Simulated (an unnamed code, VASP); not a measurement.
# Ba16H31 (V_H hop (3.1 A)): VASP beside the unnamed code, part 3 of 3

Wanted: the spread between two codes on one cell, functional and k mesh. The unnamed-code run is a path of several images between two structures; VASP solves one of them, and the two are compared there.

VASP 6.6.1 and the unnamed code.

So far. Step 6 (VASP: single point, LDA, pair 2): The run ends at a pressure of -0.15 GPa, with forces up to 0.25 eV/Å.

### 9. VASP: single point, LDA, pair 3

Level of this step: LDA; plane waves and PAW (Ba_sv, H) (VASP).

The same cell, functional (in two slightly different forms) and mesh now go to VASP, with its own data sets.

The input, INCAR:

```
SYSTEM = Ba16H31
PREC = Accurate
ENCUT = 400
EDIFF = 1E-06
NELM = 120
ISMEAR = 0
SIGMA = 0.01
LREAL = Auto
ALGO = Normal
GGA = PW92
NELECT = 190
NBANDS = 127
LORBIT = 11
LWAVE = .FALSE.
LCHARG = .FALSE.
ISIF = 2
ISYM = 0
LASPH = .TRUE.
GGA_COMPAT = .FALSE.
EFERMI = MIDGAP
```

The input, POSCAR:

```
Ba16H31
1.0
   -6.5315608254      4.0733177193      7.6391446071
    6.5315608254     -4.0733177193      7.6391446071
    6.5315608254      4.0733177193     -7.6391446071
Ba H
16 31
Direct
    0.3234534939      0.0768859379      0.0039137643
    0.3189429549      0.5933451024      0.5085626195
    0.8174425346      0.0784809415      0.5060984168
    0.8163688880      0.5750907380      0.0067086434
    0.1732307343      0.4233843269      0.9978966389
    0.1759966108      0.9278205944      0.4939629297
    0.6909525745      0.4312628580      0.4867882676
    0.6793201354      0.9230601401      0.9986452715
    0.1752380178      0.1639224729      0.2375773895
    0.1817857726      0.6919294292      0.7626159827
    0.6737112563      0.1686881271      0.7508410956
    0.6800676838      0.6898116217      0.2580484086
    0.3245762944      0.3155931280      0.7525685253
    0.3165059399      0.8127087975      0.2433701372
    0.8282573316      0.3138807747      0.2391443348
    0.8171364573      0.8153494765      0.7460233325
    0.4801237400      0.1126613222      0.8879171898
    0.4715710703      0.6069249973      0.3895965545
    0.9769488213      0.1151940690      0.3881168145
    0.9625593801      0.6041178105      0.8793806056
    0.0226044267      0.3884347127      0.1252033407
    0.0269976936      0.8976457809      0.6138029129
    0.5297667248      0.8950367916      0.1189045562
    0.0292410903      0.4177486286      0.6254323418
    0.0210930067      0.9065252507      0.1322776385
    0.5423764773      0.4170724851      0.1428945809
    0.5176471037      0.9006730625      0.6321690578
    0.4714138595      0.0806908841      0.3648763203
    0.4717520615      0.5916302221      0.8676504214
    0.9695247820      0.0892435980      0.8594723752
    0.9747501388      0.5817980868      0.3651098555
    0.3360423385      0.1351238630      0.5446003396
    0.3349325276      0.6335288114      0.0490409901
    0.8424242330      0.1303115110      0.0488861034
    0.8432735778      0.6489526711      0.5551239464
    0.3187097265      0.3690080300      0.5312914729
    0.1612971898      0.8725265099      0.9595981118
    0.6566039661      0.3552591946      0.9378652160
    0.6596636819      0.8668751100      0.4549232615
    0.1579932009      0.2145687344      0.8027844495
    0.1492090288      0.7131620867      0.2895585527
    0.6675173817      0.2127505869      0.2943075986
    0.6605791912      0.7071479659      0.7994928556
    0.3492067382      0.2927821512      0.2130334018
    0.3351689509      0.7990060827      0.7078313567
    0.8210082280      0.2995907626      0.7002358262
    0.8390370038      0.7874084641      0.2022006657
```

The input, KPOINTS:

```
Points of the shifted mesh
1
Reciprocal
 0.2500000000  0.2500000000  0.2500000000 1
```

The projector-augmented-wave data sets are Ba_sv and H (LDA family, release 64).

Launch:

```sh
$ export OMP_NUM_THREADS=3
$ mpirun -np 1 vasp_std
```

What it wrote:

```text
[... set-up lines as in an earlier step ...]
 entering main loop
       N       E                     dE             d eps       ncg     rms          rms(c)
DAV:   1     0.113266952103E+04    0.11327E+04   -0.70101E+04   254   0.106E+03
DAV:   2    -0.742981952064E+02   -0.12070E+04   -0.11630E+04   357   0.241E+02
DAV:   3    -0.176701533811E+03   -0.10240E+03   -0.10192E+03   316   0.721E+01
DAV:   4    -0.182623630055E+03   -0.59221E+01   -0.59167E+01   396   0.147E+01
DAV:   5    -0.182795748736E+03   -0.17212E+00   -0.17210E+00   324   0.277E+00BRMIX: very serious problems
 the old and the new charge density differ
 old charge density:   191.00000 new  190.00000
    0.230E+01
DAV:   6    -0.172723974808E+03    0.10072E+02   -0.12715E+01   300   0.602E+00    0.124E+01
DAV:   7    -0.170081630649E+03    0.26423E+01   -0.13498E+01   308   0.577E+00    0.282E+00
DAV:   8    -0.170130303039E+03   -0.48672E-01   -0.13993E+00   308   0.212E+00    0.787E-01
DAV:   9    -0.170116251332E+03    0.14052E-01   -0.14904E-01   324   0.595E-01    0.326E-01
[...]
DAV:  13    -0.170117553012E+03    0.74938E-05   -0.12291E-04   308   0.228E-02    0.139E-02
DAV:  14    -0.170117553781E+03   -0.76870E-06   -0.17177E-05   340   0.108E-02    0.761E-03
DAV:  15    -0.170117553615E+03    0.16630E-06   -0.35085E-06   228   0.417E-03
   1 F= -.17011755E+03 E0= -.17011755E+03  d E =0.000000E+00
```

OUTCAR, selected parts (step 9):

```text
  Total       -7.4346247      7.6970064     -3.1494120      0.0800993     -0.9348701      0.9878758
  in kB      -14.6520924     15.1691919     -6.2068332      0.1578591     -1.8424337      1.9468969
  external PRESSURE =      -1.8965779 kB  Pullay stress =       0.0000000 kB

 POSITION                                       TOTAL-FORCE (eV/Angst)
 -----------------------------------------------------------------------------------
     -1.58491      1.02029      3.02835        -0.022151     -0.006587     -0.000856
      5.11398      0.95381      3.08412        -0.037212      0.003585     -0.024777
     -1.52096      5.07152      2.97793        -0.017385      0.003263      0.010636
     -1.53211      1.01013     10.57831        -0.049208     -0.010864     -0.014446
      8.15172      3.04579     -3.06545         0.019322      0.001225     -0.006491
      8.13693     -1.05035      4.65876         0.032167      0.018166      0.007045
      1.48331      3.04064      4.85412         0.032799      0.001803     -0.016251
      8.11472      3.07497      4.61202         0.026996     -0.013680      0.002214
      1.47784      1.01382      0.77601        -0.001794     -0.000479      0.013069
      8.31311      1.02840      0.84870        -0.025729      0.003297     -0.003122
      1.60557      5.11553      0.69943        -0.022184     -0.009615      0.013042
      1.74910      1.01142      8.49344        -0.026232     -0.002029     -0.000131
      4.85677      3.10204     -0.85863         0.026971     -0.018176      0.000546
      4.83057     -1.02987      6.76710         0.015505     -0.016807     -0.002000
[...]
-----------------------------------------------------------------------------------
    total drift:                               -0.001386      0.000048      0.000489

  FREE ENERGIE OF THE ION-ELECTRON SYSTEM (eV)
  ---------------------------------------------------
  free  energy   TOTEN  =      -170.1175536148 eV

  energy  without entropy=     -170.1175536148  energy(sigma->0) =     -170.11755361

[... 2 parts as in an earlier step ...]

[... 1 further part left out ...]
[key lines of the parts left out:]
E-fermi :   1.2672
```

The run ends at a pressure of -0.19 GPa, with forces up to 0.052 eV/Å.

### 10. Differences

The largest component of a force difference here is 45 meV/Å. The cell carries a charge of +1 e against a uniform background, so its pressure also hangs on how the neutralising background is counted, and in a defect's cell a gap may be the spacing between its levels.

### 11. What came out

```
r.m.s. force difference (single point, LDA, pair 1) : 10 meV/Å
r.m.s. force difference (single point, LDA, pair 2) : 10 meV/Å
r.m.s. force difference (single point, LDA, pair 3) : 10 meV/Å
```

The r.m.s. force difference is 10 meV/Å (single point, LDA, pair 1), within the 12 meV/Å picked in this series as the mark of a large difference. 4 further pairs of this series are not shown here. Such differences can come from data sets, numerical settings and the points named under the comparisons, not from the functional's error against experiment.

[Lines on the potential files, build, host, timing and source positions are cut from VASP's logs without a mark.]

[Logs are printed without paths, hosts, clocks, repeated set-up lines and the standing remarks that a program may print on its own settings, such as how far it seeks lower states.]

[Hosts, paths, dates, database ids (printed as entryN), source tags and the programs' standing remarks are cut or masked in the printed files.]

[VASP runs that did not converge can be left out without a line of their own.]
